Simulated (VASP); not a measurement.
# GaGe (F-43m) in VASP: single point with LDA

Aim: the single point of GaGe with LDA.

Everything below comes from runs of VASP 6.6.1. Logs are shortened: lines on timing, memory, paths and dates and some standing lists are left out, and cuts for length are marked.

## (1) The cell of the first run

Symmetry: F-43m, No. 216, cubic system. The conventional cell has a = 5.972 Å, b = 5.972 Å, c = 5.972 Å, α = 90.00°, β = 90.00°, γ = 90.00°. Within 3.4 Å of Ga (site symmetry -43m) lie 4 Ge at 2.59 Å. Ge (site symmetry -43m) has 4 Ga at 2.59 Å within 3.4 Å.

## (2) Single point, LDA (strained)

Input file INCAR:

```
SYSTEM = GaGe
PREC = Accurate ; ENCUT = 500
EDIFF = 1E-6 ; ISMEAR = 0
SIGMA = 0.1 ; LREAL = .False.
LASPH = .True. ; NELM = 120
ALGO = Normal ; ISIF = 2
LWAVE = .False. ; LCHARG = .False.
NBANDS = 20 ; GGA_COMPAT = .False.
```

Input file KPOINTS:

```
regular mesh
0
Gamma
  12 12 12
  0 0 0
```

Input file POSCAR:

```
GaGe
1.0
    0.0000000000      2.9859674360      2.9859674360
    2.9859674360      0.0000000000      2.9859674360
    2.9859674360      2.9859674360      0.0000000000
Ga Ge
1 1
Direct
    0.7500000000      0.7500000000      0.7500000000
    0.0000000000      0.0000000000      0.0000000000
```

Potentials or basis: VASP PAW LDA potentials, release 64 (Ga_d, Ge_d).

Launch:

```console
$ cat potpaw_LDA.64/Ga_d/POTCAR potpaw_LDA.64/Ge_d/POTCAR > POTCAR
$ mpirun -np 1 vasp_std > vasp.out
```

OUTCAR:

```text
SYSTEM = GaGe
   PREC = Accurate
   ENCUT = 500
   EDIFF = 1E-6
   ISMEAR = 0
   LREAL = .False.
   LASPH = .True.
   NELM = 120
   ISIF = 2

 ion  position               nearest neighbor table
   1  0.750  0.750  0.750-   2 2.59   2 2.59   2 2.59   2 2.59
   2  0.000  0.000  0.000-   1 2.59   1 2.59   1 2.59   1 2.59

  LATTYP: Found a face centered cubic cell.
 ALAT       =     5.9719348720

  Lattice vectors:

 A1 = (   0.0000000000,   2.9859674360,   2.9859674360)
 A2 = (   2.9859674360,   0.0000000000,   2.9859674360)
 A3 = (   2.9859674360,   2.9859674360,   0.0000000000)

Analysis of symmetry for initial positions (statically):
=====================================================================
 Subroutine PRICEL returns:
 Original cell was already a primitive cell.

 Routine SETGRP: Setting up the symmetry group for a
 face centered cubic supercell.

 Subroutine GETGRP returns: Found 24 space group operations
 (whereof 24 operations were pure point group operations)
 out of a pool of 48 trial point group operations.

The static configuration has the point symmetry T_d .

Analysis of symmetry for dynamics (positions and initial velocities):
=====================================================================
 Subroutine PRICEL returns:
 Original cell was already a primitive cell.

 Routine SETGRP: Setting up the symmetry group for a
 face centered cubic supercell.

 Subroutine GETGRP returns: Found 24 space group operations
 (whereof 24 operations were pure point group operations)
 out of a pool of 48 trial point group operations.

The dynamic configuration has the point symmetry T_d .

 Subroutine INISYM returns: Found 24 space group operations
 (whereof 24 operations are pure point group operations),
 and found     1 'primitive' translations

----------------------------------------------------------------------------------------

                                     Primitive cell

  volume of cell :      53.2458

  direct lattice vectors                    reciprocal lattice vectors
     0.000000000  2.985967436  2.985967436    -0.167449917  0.167449917  0.167449917
     2.985967436  0.000000000  2.985967436     0.167449917 -0.167449917  0.167449917
     2.985967436  2.985967436  0.000000000     0.167449917  0.167449917 -0.167449917

  length of vectors
     4.222795645  4.222795645  4.222795645     0.290031764  0.290031764  0.290031764

  position of ions in fractional coordinates (direct lattice)
     0.750000000  0.750000000  0.750000000
     0.000000000  0.000000000  0.000000000

  ion indices of the primitive-cell ions
   primitive index   ion index
                 1           1
                 2           2

----------------------------------------------------------------------------------------

 KPOINTS: regular mesh

Automatic generation of k-mesh.
 Grid dimensions read from file:
 generate k-points for:   12   12   12

 Generating k-lattice:

  Cartesian coordinates                     Fractional coordinates (reciprocal lattice)
    -0.013954160  0.013954160  0.013954160     0.083333333  0.000000000  0.000000000
     0.013954160 -0.013954160  0.013954160     0.000000000  0.083333333  0.000000000
     0.013954160  0.013954160 -0.013954160     0.000000000  0.000000000  0.083333333

  Length of vectors
     0.024169314  0.024169314  0.024169314

  Shift w.r.t. Gamma in fractional coordinates (k-lattice)
     0.000000000  0.000000000  0.000000000

 Subroutine IBZKPT returns following result:
 ===========================================

 Found     72 irreducible k-points:

 Following reciprocal coordinates:
            Coordinates               Weight
  0.000000  0.000000  0.000000      1.000000
  0.083333  0.000000  0.000000      8.000000
  0.166667  0.000000  0.000000      8.000000
  0.250000  0.000000  0.000000      8.000000
  0.333333  0.000000  0.000000      8.000000
  0.416667  0.000000  0.000000      8.000000
[... 16 lines left out ...]
  0.500000  0.166667  0.000000     24.000000
 -0.416667  0.166667  0.000000     24.000000
 [... further k-points ...]
   k-points           NKPTS =     72   k-points in BZ     NKDIM =     72   number of bands    NBANDS=     20
   number of dos      NEDOS =    301   number of ions     NIONS =      2
   total plane-waves  NPLWV =  32768
   dimension x,y,z NGX =    32 NGY =   32 NGZ =   32
   dimension x,y,z NGXF=    64 NGYF=   64 NGZF=   64
   ions per type =               1   1
   NGX,Y,Z   is equivalent  to a cutoff of  12.60, 12.60, 12.60 a.u.
   NGXF,Y,Z  is equivalent  to a cutoff of  25.20, 25.20, 25.20 a.u.
 SYSTEM =  GaGe
   PREC   = accura    normal or accurate (medium, high low for compatibility)
   ISTART =      0    job   : 0-new  1-cont  2-samecut
   ICHARG =      2    charge: 1-file 2-atom 10-const
   ISPIN  =      1    spin polarized calculation?
   LNONCOLLINEAR =      F non collinear calculations
   LSORBIT =      F    spin-orbit coupling
   LASPH  =      T    aspherical Exc in radial PAW
   ENCUT  =  500.0 eV  36.75 Ry    6.06 a.u.   7.70  7.70  7.70*2*pi/ulx,y,z
   NELM   =    120;   NELMIN=  2; NELMDL= -5     # of ELM steps
   EDIFF  = 0.1E-05   stopping-criterion for ELM
   LREAL  =      F    real-space projection
   EDIFFG = 0.1E-04   stopping-criterion for IOM
   NSW    =      0    number of steps for IOM
   IBRION =     -1    ionic relax: 0-MD 1-quasi-New 2-CG
   NFREE  =      0    steps in history (QN), initial steepest desc. (CG)
   ISIF   =      2    stress and relaxation
   ISYM   =      2    0-nonsym 1-usesym 2-fastsym
   POTIM  = 0.5000    time-step for ionic-motion
   TEBEG  =    0.0;   TEEND  =   0.0 temperature during run
   PSTRESS=    0.0 pullay stress
   NELECT =      27.0000    total number of electrons
   NUPDOWN=      -1.0000    fix difference up-down
   EMIN   =  10.00;   EMAX   =-10.00  energy-range for DOS
   EFERMI =   0.00;   METHOD = LEGACY
   ISMEAR =     0;   SIGMA  =   0.10  broadening in eV -4-tet -1-fermi 0-gaus
   EFERMI_NEDOS =   21; number of points for ismear=-14 and -15
   IALGO  =     38    algorithm
   IMIX   =      4    mixing-type and parameters
     AMIX     =   0.40;   BMIX     =  1.00
     AMIX_MAG =   1.60;   BMIX_MAG =  1.00
  volume/ion in A,a.u.               =      26.62       179.66
  Fermi-wavevector in a.u.,A,eV,Ry     =   1.305472  2.466985 23.187840  1.704258
  Thomas-Fermi vector in A             =   2.436339
   LORBIT       =      0    0 simple, 1 ext, 2 COOP (PROOUT), +10 PAW based schemes
   GGA     = CA    functional components
   LHFCALC =     F    Hartree Fock is set to
   AEXX    =    0.0000 exact exchange contribution
   IVDW    =     0    specifies the selected vdW correction
   LEPSILON=     F    determine dielectric tensor
   LRPA    =     F    only Hartree local field effects (RPA)
 non-spin polarized calculation
 Gauss-broadening in eV      SIGMA  =   0.10
  energy-cutoff  :      500.00
  volume of cell :       53.25
 maximum number of plane-waves:      1369
   NGX = 15   NGY = 15   NGZ = 15

 number of electron      27.0000027 magnetization

 Free energy of the ion-electron system (eV)
  ---------------------------------------------------
  ext. energy  EPLUGINS =         0.00000000
  ---------------------------------------------------
  free energy    TOTEN  =        -8.21966944 eV

  energy without entropy =       -8.21187543  energy(sigma->0) =       -8.21577244

 E-fermi :   2.1460     XC(G=0):  -9.4912

 val. band max:        2.0931326793   @ k =   0.3333   0.1667   0.0000
 cond. band min:       2.1501356650   @ k =   0.0833   0.0000   0.0000
 fundamental gap:      0.0570029857
 Fermi energy:         2.1459745422

 k-point     1 :       0.0000    0.0000    0.0000
  band No.  band energies     occupation
      1     -21.9178      2.00000
      2     -21.9178      2.00000
      3     -21.9178      2.00000
      4     -21.9029      2.00000
      5     -21.9029      2.00000
      6     -12.2454      2.00000
[... 12 lines left out ...]
     19       9.3505      0.00000
     20      12.5891      0.00000

 k-point     2 :       0.0833    0.0000    0.0000
  band No.  band energies     occupation
      1     -21.9177      2.00000
      2     -21.9177      2.00000
      3     -21.9177      2.00000
      4     -21.9029      2.00000
      5     -21.9029      2.00000
      6     -12.2466      2.00000
[... 12 lines left out ...]
     19       9.8028      0.00000
     20      12.0013      0.00000

 k-point     3 :       0.1667    0.0000    0.0000
  band No.  band energies     occupation
      1     -21.9177      2.00000
      2     -21.9173      2.00000
      3     -21.9173      2.00000
      4     -21.9028      2.00000
      5     -21.9028      2.00000
      6     -12.2499      2.00000
[... 12 lines left out ...]
     19      10.7068      0.00000
     20      11.4723      0.00000

 k-point     4 :       0.2500    0.0000    0.0000
  band No.  band energies     occupation
      1     -21.9177      2.00000
      2     -21.9168      2.00000
      3     -21.9168      2.00000
      4     -21.9027      2.00000
      5     -21.9027      2.00000
      6     -12.2544      2.00000
[... 12 lines left out ...]
     19      10.8958      0.00000
     20      11.4422      0.00000

 k-point     5 :       0.3333    0.0000    0.0000
  band No.  band energies     occupation
      1     -21.9176      2.00000
      2     -21.9164      2.00000
      3     -21.9164      2.00000
      4     -21.9025      2.00000
      5     -21.9025      2.00000
      6     -12.2590      2.00000
[... 12 lines left out ...]
     19      10.7049      0.00000
     20      12.0051      0.00000
[... 353 lines left out ...]
      6     -12.2623      2.00000
[... 12 lines left out ...]
     19      11.2043      0.00000
     20      12.5402      0.00000

 k-point    22 :       0.4167    0.1667    0.0000
  band No.  band energies     occupation
      1     -21.9181      2.00000
      2     -21.9159      2.00000
      3     -21.9156      2.00000
      4     -21.9031      2.00000
      5     -21.9019      2.00000
      6     -12.2649      2.00000
[... 12 lines left out ...]
     19      12.0908      0.00000
     20      12.9153      0.00000

 k-point    23 :       0.5000    0.1667    0.0000
  band No.  band energies     occupation
      1     -21.9177      2.00000
      2     -21.9160      2.00000
      3     -21.9155      2.00000
      4     -21.9028      2.00000
      5     -21.9019      2.00000
      6     -12.2660      2.00000
[... 12 lines left out ...]
     19      12.0112      0.00000
     20      13.4648      0.00000

 k-point    24 :      -0.4167    0.1667    0.0000
  band No.  band energies     occupation
      1     -21.9174      2.00000
      2     -21.9161      2.00000
      3     -21.9156      2.00000
      4     -21.9026      2.00000
      5     -21.9022      2.00000
      6     -12.2655      2.00000
[... 12 lines left out ...]
     19      11.5809      0.00000
     20      12.6227      0.00000

 [... further k-points ...]

------------------------ aborting loop because EDIFF is reached ----------------------------------------

  FORCE on cell =-STRESS in cart. coord.  units (eV):
  Direction    XX          YY          ZZ          XY          YZ          ZX
  --------------------------------------------------------------------------------------
  -------------------------------------------------------------------------------------
  Total       -2.3013997     -2.3013997     -2.3013997      0.0000000     -0.0000000     -0.0000000
  in kB      -69.2496278    -69.2496278    -69.2496278      0.0000000     -0.0000000     -0.0000000
  external PRESSURE =     -69.2496278 kB  Pullay stress =       0.0000000 kB

 VOLUME and BASIS-vectors are now :
 -----------------------------------------------------------------------------
  energy-cutoff  :      500.00
  volume of cell :       53.25
      direct lattice vectors                 reciprocal lattice vectors
     0.000000000  2.985967436  2.985967436    -0.167449917  0.167449917  0.167449917
     2.985967436  0.000000000  2.985967436     0.167449917 -0.167449917  0.167449917
     2.985967436  2.985967436  0.000000000     0.167449917  0.167449917 -0.167449917

 POSITION                                       TOTAL-FORCE (eV/Angst)
 -----------------------------------------------------------------------------------
      4.47895      4.47895      4.47895        -0.000000      0.000000      0.000000
      0.00000      0.00000      0.00000         0.000000     -0.000000     -0.000000
 -----------------------------------------------------------------------------------
    total drift:                                0.000001      0.000001      0.000001

  FREE ENERGIE OF THE ION-ELECTRON SYSTEM (eV)
  ---------------------------------------------------
  free  energy   TOTEN  =        -8.2196694445 eV

  energy  without entropy=       -8.2118754262  energy(sigma->0) =       -8.21577244
```

Run time: 33 s. Hardware: 1 thread of Intel Xeon 8481C, shared host; peak memory 0.2 GiB.

Results:

* Free energy: -8.2197 eV
* Pressure: -6.9 GPa
* Band gap on the k mesh: zero (an odd number of electrons rules out a gap without spin polarisation)

Caveat: the cell differs from its parent crystal (strained); the cell stands under tension; an odd number of electrons without spin polarisation forces a metal; a magnetic or distorted state may lie lower.

The gap in the log of VASP goes by the Fermi energy; the results here count the filled bands.